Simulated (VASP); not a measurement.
# NbB2 (P6/mmm) in VASP: notebook, part 2 of 3

VASP 6.6.1. The steps go on from the part before.

## 4. Single point, r2SCAN (8.68 Å³/atom)

This run uses another cell than the first one, of 8.68 Å³/atom.

POSCAR

```
NbB2
1.0
    3.0451561244      0.0000000000      0.0000000000
   -1.5225780622      2.6371825622      0.0000000000
    0.0000000000      0.0000000000      3.2420570056
Nb B
1 2
Direct
    0.0000000000      0.0000000000      0.0000000000
    0.3333333333      0.6666666667      0.5000000000
    0.6666666667      0.3333333333      0.5000000000
```

INCAR.step1

```
SYSTEM = NbB2
PREC = Accurate
ENCUT = 520
ISMEAR = 0
SIGMA = 0.1
LREAL = .FALSE.
LASPH = .TRUE.
NELM = 60
NBANDS = 16
GGA = PE
ALGO = Normal
EDIFF = 1E-4
LWAVE = .TRUE.
LCHARG = .FALSE.
```

INCAR.step2

```
SYSTEM = NbB2
PREC = Accurate
ENCUT = 520
EDIFF = 1E-6
ISMEAR = 0
SIGMA = 0.1
LREAL = .FALSE.
LASPH = .TRUE.
NELM = 60
ALGO = Normal
ISIF = 2
LWAVE = .FALSE.
LCHARG = .FALSE.
METAGGA = R2SCAN
LMIXTAU = .TRUE.
NBANDS = 16
ISTART = 1
```

KPOINTS

```
Automatic mesh
0
G
  18 18 14
  0 0 0
```

Potentials or basis: VASP PAW PBE potentials, release 64 (Nb_sv, B).

Started as:

```console
cat potpaw_PBE.64/Nb_sv/POTCAR potpaw_PBE.64/B/POTCAR > POTCAR
cp INCAR.step1 INCAR
mpirun -np 1 vasp_std > vasp.out
cp INCAR.step2 INCAR
mpirun -np 1 vasp_std > vasp.out
```

OUTCAR:

```text
SYSTEM = NbB2
   PREC = Accurate
   ENCUT = 520
   EDIFF = 1E-6
   ISMEAR = 0
   LREAL = .FALSE.
   LASPH = .TRUE.
   NELM = 60
   ISIF = 2
   METAGGA = R2SCAN
   ISTART = 1

 ion  position               nearest neighbor table
   1  0.000  0.000  0.000-   2 2.39   3 2.39   2 2.39   3 2.39   2 2.39   2 2.39   3 2.39   3 2.39
                             3 2.39   3 2.39   2 2.39   2 2.39
   2  0.333  0.667  0.500-   3 1.76   3 1.76   3 1.76   1 2.39   1 2.39   1 2.39   1 2.39   1 2.39
                             1 2.39
   3  0.667  0.333  0.500-   2 1.76   2 1.76   2 1.76   1 2.39   1 2.39   1 2.39   1 2.39   1 2.39
                             1 2.39

  LATTYP: Found a hexagonal cell.
 ALAT       =     3.0451561244
 C/A-ratio  =     1.0646603567

  Lattice vectors:

 A1 = (   3.0451561244,   0.0000000000,   0.0000000000)
 A2 = (  -1.5225780622,   2.6371825622,   0.0000000000)
 A3 = (   0.0000000000,   0.0000000000,   3.2420570056)

Analysis of symmetry for initial positions (statically):
=====================================================================
 Subroutine PRICEL returns:
 Original cell was already a primitive cell.

 Routine SETGRP: Setting up the symmetry group for a
 hexagonal supercell.

 Subroutine GETGRP returns: Found 24 space group operations
 (whereof 24 operations were pure point group operations)
 out of a pool of 24 trial point group operations.

The static configuration has the point symmetry D_6h.

Analysis of symmetry for dynamics (positions and initial velocities):
=====================================================================
 Subroutine PRICEL returns:
 Original cell was already a primitive cell.

 Routine SETGRP: Setting up the symmetry group for a
 hexagonal supercell.

 Subroutine GETGRP returns: Found 24 space group operations
[... 122 lines left out ...]
   IALGO  =     38    algorithm
   IMIX   =      4    mixing-type and parameters
     AMIX     =   0.40;   BMIX     =  1.00
     AMIX_MAG =   1.60;   BMIX_MAG =  1.00
  volume/ion in A,a.u.               =       8.68        58.57
  Fermi-wavevector in a.u.,A,eV,Ry     =   1.473904  2.785275 29.557206  2.172393
  Thomas-Fermi vector in A             =   2.588740
   LORBIT       =      0    0 simple, 1 ext, 2 COOP (PROOUT), +10 PAW based schemes
   METAGGA = R2SCAN    functional components
   LHFCALC =     F    Hartree Fock is set to
   AEXX    =    0.0000 exact exchange contribution
   IVDW    =     0    specifies the selected vdW correction
   LEPSILON=     F    determine dielectric tensor
   LRPA    =     F    only Hartree local field effects (RPA)
 non-spin polarized calculation
 Gauss-broadening in eV      SIGMA  =   0.10
  energy-cutoff  :      520.00
  volume of cell :       26.04
 maximum number of plane-waves:       721
 NGX is ok and might be reduce to    24
   NGX = 11   NGY = 11   NGZ = 13

 number of electron      19.0000000 magnetization

 Free energy of the ion-electron system (eV)
  ---------------------------------------------------
  ext. energy  EPLUGINS =         0.00000000
  ---------------------------------------------------
  free energy    TOTEN  =       -41.69525265 eV

  energy without entropy =      -41.68931249  energy(sigma->0) =      -41.69228257

 E-fermi :  13.5424     XC(G=0): -14.5174

 val. band max:       13.5379803636   @ k =   0.0556   0.0556   0.2857
 cond. band min:      13.5476189253   @ k =   0.1111  -0.0000   0.1429
 fundamental gap:      0.0096385617
 Fermi energy:        13.5423666882

 k-point     1 :       0.0000    0.0000    0.0000
  band No.  band energies     occupation
      1     -44.0988      2.00000
      2     -19.5924      2.00000
      3     -19.0576      2.00000
      4     -19.0576      2.00000
      5      -2.1589      2.00000
      6       8.6634      2.00000
[... 433 lines left out ...]
      3     -19.4185      2.00000
      4     -19.3448      2.00000
      5       1.6577      2.00000
      6       3.3919      2.00000
[... 8 lines left out ...]
     15      22.6871      0.00000
     16      22.8251      0.00000

 [... further k-points ...]

------------------------ aborting loop because EDIFF is reached ----------------------------------------

  FORCE on cell =-STRESS in cart. coord.  units (eV):
  Direction    XX          YY          ZZ          XY          YZ          ZX
  --------------------------------------------------------------------------------------
  -------------------------------------------------------------------------------------
  Total        3.3457221      3.3457221      3.2989002      0.0000000      0.0000000      0.0000000
  in kB      205.8875315    205.8875315    203.0062267      0.0000000      0.0000000      0.0000000
  external PRESSURE =     204.9270965 kB  Pullay stress =       0.0000000 kB

 VOLUME and BASIS-vectors are now :
 -----------------------------------------------------------------------------
  energy-cutoff  :      520.00
  volume of cell :       26.04
      direct lattice vectors                 reciprocal lattice vectors
     3.045156124  0.000000000  0.000000000     0.328390388  0.189596279  0.000000000
    -1.522578062  2.637182562  0.000000000     0.000000000  0.379192557  0.000000000
     0.000000000  0.000000000  3.242057006     0.000000000  0.000000000  0.308446150

 POSITION                                       TOTAL-FORCE (eV/Angst)
 -----------------------------------------------------------------------------------
      0.00000      0.00000      0.00000         0.000000      0.000000      0.000000
     -0.00000      1.75812      1.62103         0.000000      0.000000      0.000000
      1.52258      0.87906      1.62103        -0.000000      0.000000      0.000000
 -----------------------------------------------------------------------------------
    total drift:                               -0.000000      0.000000      0.000000

  FREE ENERGIE OF THE ION-ELECTRON SYSTEM (eV)
  ---------------------------------------------------
  free  energy   TOTEN  =       -41.6952526540 eV

  energy  without entropy=      -41.6893124924  energy(sigma->0) =      -41.69228257
```

OUTCAR.step1:

```text
SYSTEM = NbB2
   PREC = Accurate
   ENCUT = 520
   ISMEAR = 0
   LREAL = .FALSE.
   LASPH = .TRUE.
   NELM = 60
[... 684 lines left out ...]
      0.00000      0.00000      0.00000        -0.000000      0.000000     -0.000000
     -0.00000      1.75812      1.62103        -0.000000      0.000000     -0.000000
      1.52258      0.87906      1.62103         0.000000      0.000000      0.000000
 -----------------------------------------------------------------------------------
    total drift:                               -0.000000      0.000000      0.000000

  FREE ENERGIE OF THE ION-ELECTRON SYSTEM (eV)
  ---------------------------------------------------
  free  energy   TOTEN  =       -25.7108396916 eV

  energy  without entropy=      -25.7047773681  energy(sigma->0) =      -25.70780853
```

OSZICAR.step1:

```text
N       E                     dE             d eps       ncg     rms          rms(c)
DAV:   1     0.140748636511E+03    0.14075E+03   -0.10002E+04  9472   0.118E+03
DAV:   2    -0.231188810055E+02   -0.16387E+03   -0.15868E+03 11760   0.399E+02
DAV:   3    -0.289313360109E+02   -0.58125E+01   -0.57260E+01 14840   0.653E+01
DAV:   4    -0.291511422136E+02   -0.21981E+00   -0.21963E+00 12304   0.113E+01
DAV:   5    -0.291566030659E+02   -0.54609E-02   -0.54598E-02 15360   0.161E+00    0.128E+01
DAV:   6    -0.256846440990E+02    0.34720E+01   -0.12404E+01 15472   0.272E+01    0.327E+00
DAV:   7    -0.257095208521E+02   -0.24877E-01   -0.44074E-01 11056   0.566E+00    0.214E+00
DAV:   8    -0.257118827992E+02   -0.23619E-02   -0.67645E-02 17464   0.219E+00    0.287E-01
DAV:   9    -0.257109914558E+02    0.89134E-03   -0.69822E-03 13936   0.813E-01    0.133E-01
DAV:  10    -0.257108484567E+02    0.14300E-03   -0.10045E-03 12376   0.305E-01    0.277E-02
DAV:  11    -0.257108396916E+02    0.87650E-05   -0.56210E-05  6568   0.902E-02
   1 F= -.25710840E+02 E0= -.25707809E+02  d E =-.606232E-02
```

It took 6.5 min on 1 thread of AMD EPYC 7R13 (Zen 3), shared host; peak memory 0.21 GiB.

Results:

```
Free energy            : -41.6953 eV
Pressure               : 20.5 GPa
Band gap on the k mesh : zero (an odd number of electrons rules out a gap without spin polarisation)
```

Caveat: the cell stands under pressure; the PAW data sets were made with another functional, which shifts forces and pressure a little; an odd number of electrons without spin polarisation forces a metal; a magnetic or distorted state may lie lower.

## 5. Single point, r2SCAN (8.96 Å³/atom)

This run uses another cell than the first one, of 8.96 Å³/atom.

POSCAR

```
NbB2
1.0
    3.0737183109      0.0000000000      0.0000000000
   -1.5368591555      2.6619181413      0.0000000000
    0.0000000000      0.0000000000      3.2836399156
Nb B
1 2
Direct
    0.0000000000      0.0000000000      0.0000000000
    0.3333333333      0.6666666667      0.5000000000
    0.6666666667      0.3333333333      0.5000000000
```

INCAR.step1

```
ALGO = Normal ; EDIFF = 1E-4
ENCUT = 520 ; GGA = PE
ISMEAR = 0 ; LASPH = True
LCHARG = False ; LREAL = False
LWAVE = True ; NBANDS = 16
NELM = 100 ; PREC = Accurate
SIGMA = 0.1
```

INCAR.step2

```
ALGO = Normal ; EDIFF = 1E-7
ENCUT = 520 ; ISIF = 2
ISMEAR = 0 ; ISTART = 1
LASPH = True ; LCHARG = False
LMIXTAU = True ; LREAL = False
LWAVE = False ; METAGGA = R2SCAN
NBANDS = 16 ; NELM = 100
PREC = Accurate ; SIGMA = 0.1
```

KPOINTS

```
k-points
0
Gamma
  18 18 14
```

Potentials or basis: VASP PAW PBE potentials, release 64 (Nb_sv, B).

Started as:

```console
cat potpaw_PBE.64/Nb_sv/POTCAR potpaw_PBE.64/B/POTCAR > POTCAR
cp INCAR.step1 INCAR
mpirun -np 1 vasp_std > vasp.out
cp INCAR.step2 INCAR
mpirun -np 1 vasp_std > vasp.out
```

OUTCAR:

```text
EDIFF = 1E-7
   ENCUT = 520
   ISIF = 2
   ISMEAR = 0
   ISTART = 1
   LASPH = True
   LREAL = False
   METAGGA = R2SCAN
   NELM = 100
   PREC = Accurate

 ion  position               nearest neighbor table
   1  0.000  0.000  0.000-   2 2.42   3 2.42   2 2.42   3 2.42   3 2.42   3 2.42   2 2.42   2 2.42
                             3 2.42   3 2.42   2 2.42   2 2.42
   2  0.333  0.667  0.500-   3 1.77   3 1.77   3 1.77   1 2.42   1 2.42   1 2.42   1 2.42   1 2.42
                             1 2.42
   3  0.667  0.333  0.500-   2 1.77   2 1.77   2 1.77   1 2.42   1 2.42   1 2.42   1 2.42   1 2.42
                             1 2.42

  LATTYP: Found a hexagonal cell.
 ALAT       =     3.0737183109
 C/A-ratio  =     1.0682956548

  Lattice vectors:

 A1 = (   3.0737183109,   0.0000000000,   0.0000000000)
 A2 = (  -1.5368591555,   2.6619181413,   0.0000000000)
 A3 = (   0.0000000000,   0.0000000000,   3.2836399156)

Analysis of symmetry for initial positions (statically):
=====================================================================
 Subroutine PRICEL returns:
 Original cell was already a primitive cell.

 Routine SETGRP: Setting up the symmetry group for a
 hexagonal supercell.

 Subroutine GETGRP returns: Found 24 space group operations
 (whereof 24 operations were pure point group operations)
 out of a pool of 24 trial point group operations.

The static configuration has the point symmetry D_6h.

Analysis of symmetry for dynamics (positions and initial velocities):
=====================================================================
 Subroutine PRICEL returns:
 Original cell was already a primitive cell.

 Routine SETGRP: Setting up the symmetry group for a
 hexagonal supercell.

 Subroutine GETGRP returns: Found 24 space group operations
 (whereof 24 operations were pure point group operations)
 out of a pool of 24 trial point group operations.

The dynamic configuration has the point symmetry D_6h.

 Subroutine INISYM returns: Found 24 space group operations
 (whereof 24 operations are pure point group operations),
 and found     1 'primitive' translations

----------------------------------------------------------------------------------------

                                     Primitive cell

  volume of cell :      26.8667

  direct lattice vectors                    reciprocal lattice vectors
     3.073718311  0.000000000  0.000000000     0.325338856  0.187834476  0.000000000
    -1.536859155  2.661918141  0.000000000     0.000000000  0.375668953  0.000000000
     0.000000000  0.000000000  3.283639916     0.000000000  0.000000000  0.304540091

  length of vectors
     3.073718311  3.073718311  3.283639916     0.375668953  0.375668953  0.304540091

  position of ions in fractional coordinates (direct lattice)
     0.000000000  0.000000000  0.000000000
     0.333333333  0.666666667  0.500000000
     0.666666667  0.333333333  0.500000000

  ion indices of the primitive-cell ions
   primitive index   ion index
                 1           1
                 2           2
                 3           3
[... 21 lines left out ...]

 Subroutine IBZKPT returns following result:
 ===========================================

 Found    296 irreducible k-points:

 Following reciprocal coordinates:
            Coordinates               Weight
  0.000000  0.000000  0.000000      1.000000
  0.055556  0.000000  0.000000      6.000000
  0.111111  0.000000  0.000000      6.000000
  0.166667  0.000000  0.000000      6.000000
  0.222222  0.000000  0.000000      6.000000
  0.277778  0.000000  0.000000      6.000000
[... 16 lines left out ...]
  0.333333  0.111111  0.000000     12.000000
  0.388889  0.111111  0.000000     12.000000
 [... further k-points ...]
   k-points           NKPTS =    296   k-points in BZ     NKDIM =    296   number of bands    NBANDS=     16
   number of dos      NEDOS =    301   number of ions     NIONS =      3
   total plane-waves  NPLWV =  13824
   dimension x,y,z NGX =    24 NGY =   24 NGZ =   24
   dimension x,y,z NGXF=    48 NGYF=   48 NGZF=   48
   ions per type =               1   2
   NGX,Y,Z   is equivalent  to a cutoff of  12.98, 12.98, 12.15 a.u.
   NGXF,Y,Z  is equivalent  to a cutoff of  25.96, 25.96, 24.30 a.u.
 SYSTEM =  unknown system
   PREC   = accura    normal or accurate (medium, high low for compatibility)
   ISTART =      1    job   : 0-new  1-cont  2-samecut
   ICHARG =      0    charge: 1-file 2-atom 10-const
   ISPIN  =      1    spin polarized calculation?
   LNONCOLLINEAR =      F non collinear calculations
   LSORBIT =      F    spin-orbit coupling
   LASPH  =      T    aspherical Exc in radial PAW
   ENCUT  =  520.0 eV  38.22 Ry    6.18 a.u.   5.72  5.72  6.11*2*pi/ulx,y,z
   NELM   =    100;   NELMIN=  2; NELMDL=  0     # of ELM steps
   EDIFF  = 0.1E-06   stopping-criterion for ELM
   LREAL  =      F    real-space projection
   EDIFFG = 0.1E-05   stopping-criterion for IOM
   NSW    =      0    number of steps for IOM
   IBRION =     -1    ionic relax: 0-MD 1-quasi-New 2-CG
   NFREE  =      0    steps in history (QN), initial steepest desc. (CG)
   ISIF   =      2    stress and relaxation
   ISYM   =      2    0-nonsym 1-usesym 2-fastsym
   POTIM  = 0.5000    time-step for ionic-motion
   TEBEG  =    0.0;   TEEND  =   0.0 temperature during run
   PSTRESS=    0.0 pullay stress
   NELECT =      19.0000    total number of electrons
   NUPDOWN=      -1.0000    fix difference up-down
   EMIN   =  10.00;   EMAX   =-10.00  energy-range for DOS
   EFERMI =   0.00;   METHOD = LEGACY
   ISMEAR =     0;   SIGMA  =   0.10  broadening in eV -4-tet -1-fermi 0-gaus
   EFERMI_NEDOS =   21; number of points for ismear=-14 and -15
   IALGO  =     38    algorithm
   IMIX   =      4    mixing-type and parameters
     AMIX     =   0.40;   BMIX     =  1.00
     AMIX_MAG =   1.60;   BMIX_MAG =  1.00
  volume/ion in A,a.u.               =       8.96        60.44
  Fermi-wavevector in a.u.,A,eV,Ry     =   1.458550  2.756260 28.944593  2.127368
  Thomas-Fermi vector in A             =   2.575221
   LORBIT       =      0    0 simple, 1 ext, 2 COOP (PROOUT), +10 PAW based schemes
   METAGGA = R2SCAN    functional components
   LHFCALC =     F    Hartree Fock is set to
   AEXX    =    0.0000 exact exchange contribution
   IVDW    =     0    specifies the selected vdW correction
   LEPSILON=     F    determine dielectric tensor
   LRPA    =     F    only Hartree local field effects (RPA)
 non-spin polarized calculation
 Gauss-broadening in eV      SIGMA  =   0.10
  energy-cutoff  :      520.00
  volume of cell :       26.87
 maximum number of plane-waves:       742
 NGX is ok and might be reduce to    24
   NGX = 11   NGY = 11   NGZ = 13

 number of electron      19.0000000 magnetization

 Free energy of the ion-electron system (eV)
  ---------------------------------------------------
  ext. energy  EPLUGINS =         0.00000000
  ---------------------------------------------------
  free energy    TOTEN  =       -41.77235989 eV

  energy without entropy =      -41.76629077  energy(sigma->0) =      -41.76932533

 E-fermi :  13.0902     XC(G=0): -14.3370

 val. band max:       13.0862833022   @ k =   0.2222   0.0000   0.4286
 cond. band min:      13.0987143615   @ k =   0.3889   0.0556   0.0714
 fundamental gap:      0.0124310593
 Fermi energy:        13.0901928025

 k-point     1 :       0.0000    0.0000    0.0000
  band No.  band energies     occupation
      1     -44.5871      2.00000
      2     -20.0703      2.00000
      3     -19.5679      2.00000
      4     -19.5679      2.00000
      5      -2.3998      2.00000
      6       8.3848      2.00000
[... 433 lines left out ...]
      3     -19.9145      2.00000
      4     -19.8278      2.00000
      5       1.3728      2.00000
      6       3.0544      2.00000
[... 8 lines left out ...]
     15      21.8941      0.00000
     16      22.0415      0.00000

 [... further k-points ...]

------------------------ aborting loop because EDIFF is reached ----------------------------------------

  FORCE on cell =-STRESS in cart. coord.  units (eV):
  Direction    XX          YY          ZZ          XY          YZ          ZX
  --------------------------------------------------------------------------------------
  -------------------------------------------------------------------------------------
  Total        1.5944479      1.5944479      1.5320198     -0.0000000      0.0000000      0.0000000
  in kB       95.0838188     95.0838188     91.3609632     -0.0000000      0.0000000      0.0000000
  external PRESSURE =      93.8428669 kB  Pullay stress =       0.0000000 kB

 VOLUME and BASIS-vectors are now :
 -----------------------------------------------------------------------------
  energy-cutoff  :      520.00
  volume of cell :       26.87
      direct lattice vectors                 reciprocal lattice vectors
     3.073718311  0.000000000  0.000000000     0.325338856  0.187834476  0.000000000
    -1.536859155  2.661918141  0.000000000     0.000000000  0.375668953  0.000000000
     0.000000000  0.000000000  3.283639916     0.000000000  0.000000000  0.304540091

 POSITION                                       TOTAL-FORCE (eV/Angst)
 -----------------------------------------------------------------------------------
      0.00000      0.00000      0.00000        -0.000000      0.000000      0.000000
     -0.00000      1.77461      1.64182         0.000000      0.000000     -0.000000
      1.53686      0.88731      1.64182        -0.000000      0.000000      0.000000
 -----------------------------------------------------------------------------------
    total drift:                               -0.000000      0.000000      0.000000

  FREE ENERGIE OF THE ION-ELECTRON SYSTEM (eV)
  ---------------------------------------------------
  free  energy   TOTEN  =       -41.7723598856 eV

  energy  without entropy=      -41.7662907698  energy(sigma->0) =      -41.76932533
```

Wall time 8.1 min (1 thread of AMD EPYC 7R13 (Zen 3), shared host); peak memory 0.21 GiB.

What came out:

- Free energy: -41.7724 eV
- Pressure: 9.4 GPa
- Band gap on the k mesh: zero (an odd number of electrons rules out a gap without spin polarisation)

Caveat: the cell stands under pressure; the PAW data sets were made with another functional, which shifts forces and pressure a little; an odd number of electrons without spin polarisation forces a metal; a magnetic or distorted state may lie lower.

[end of part 2 of 3]
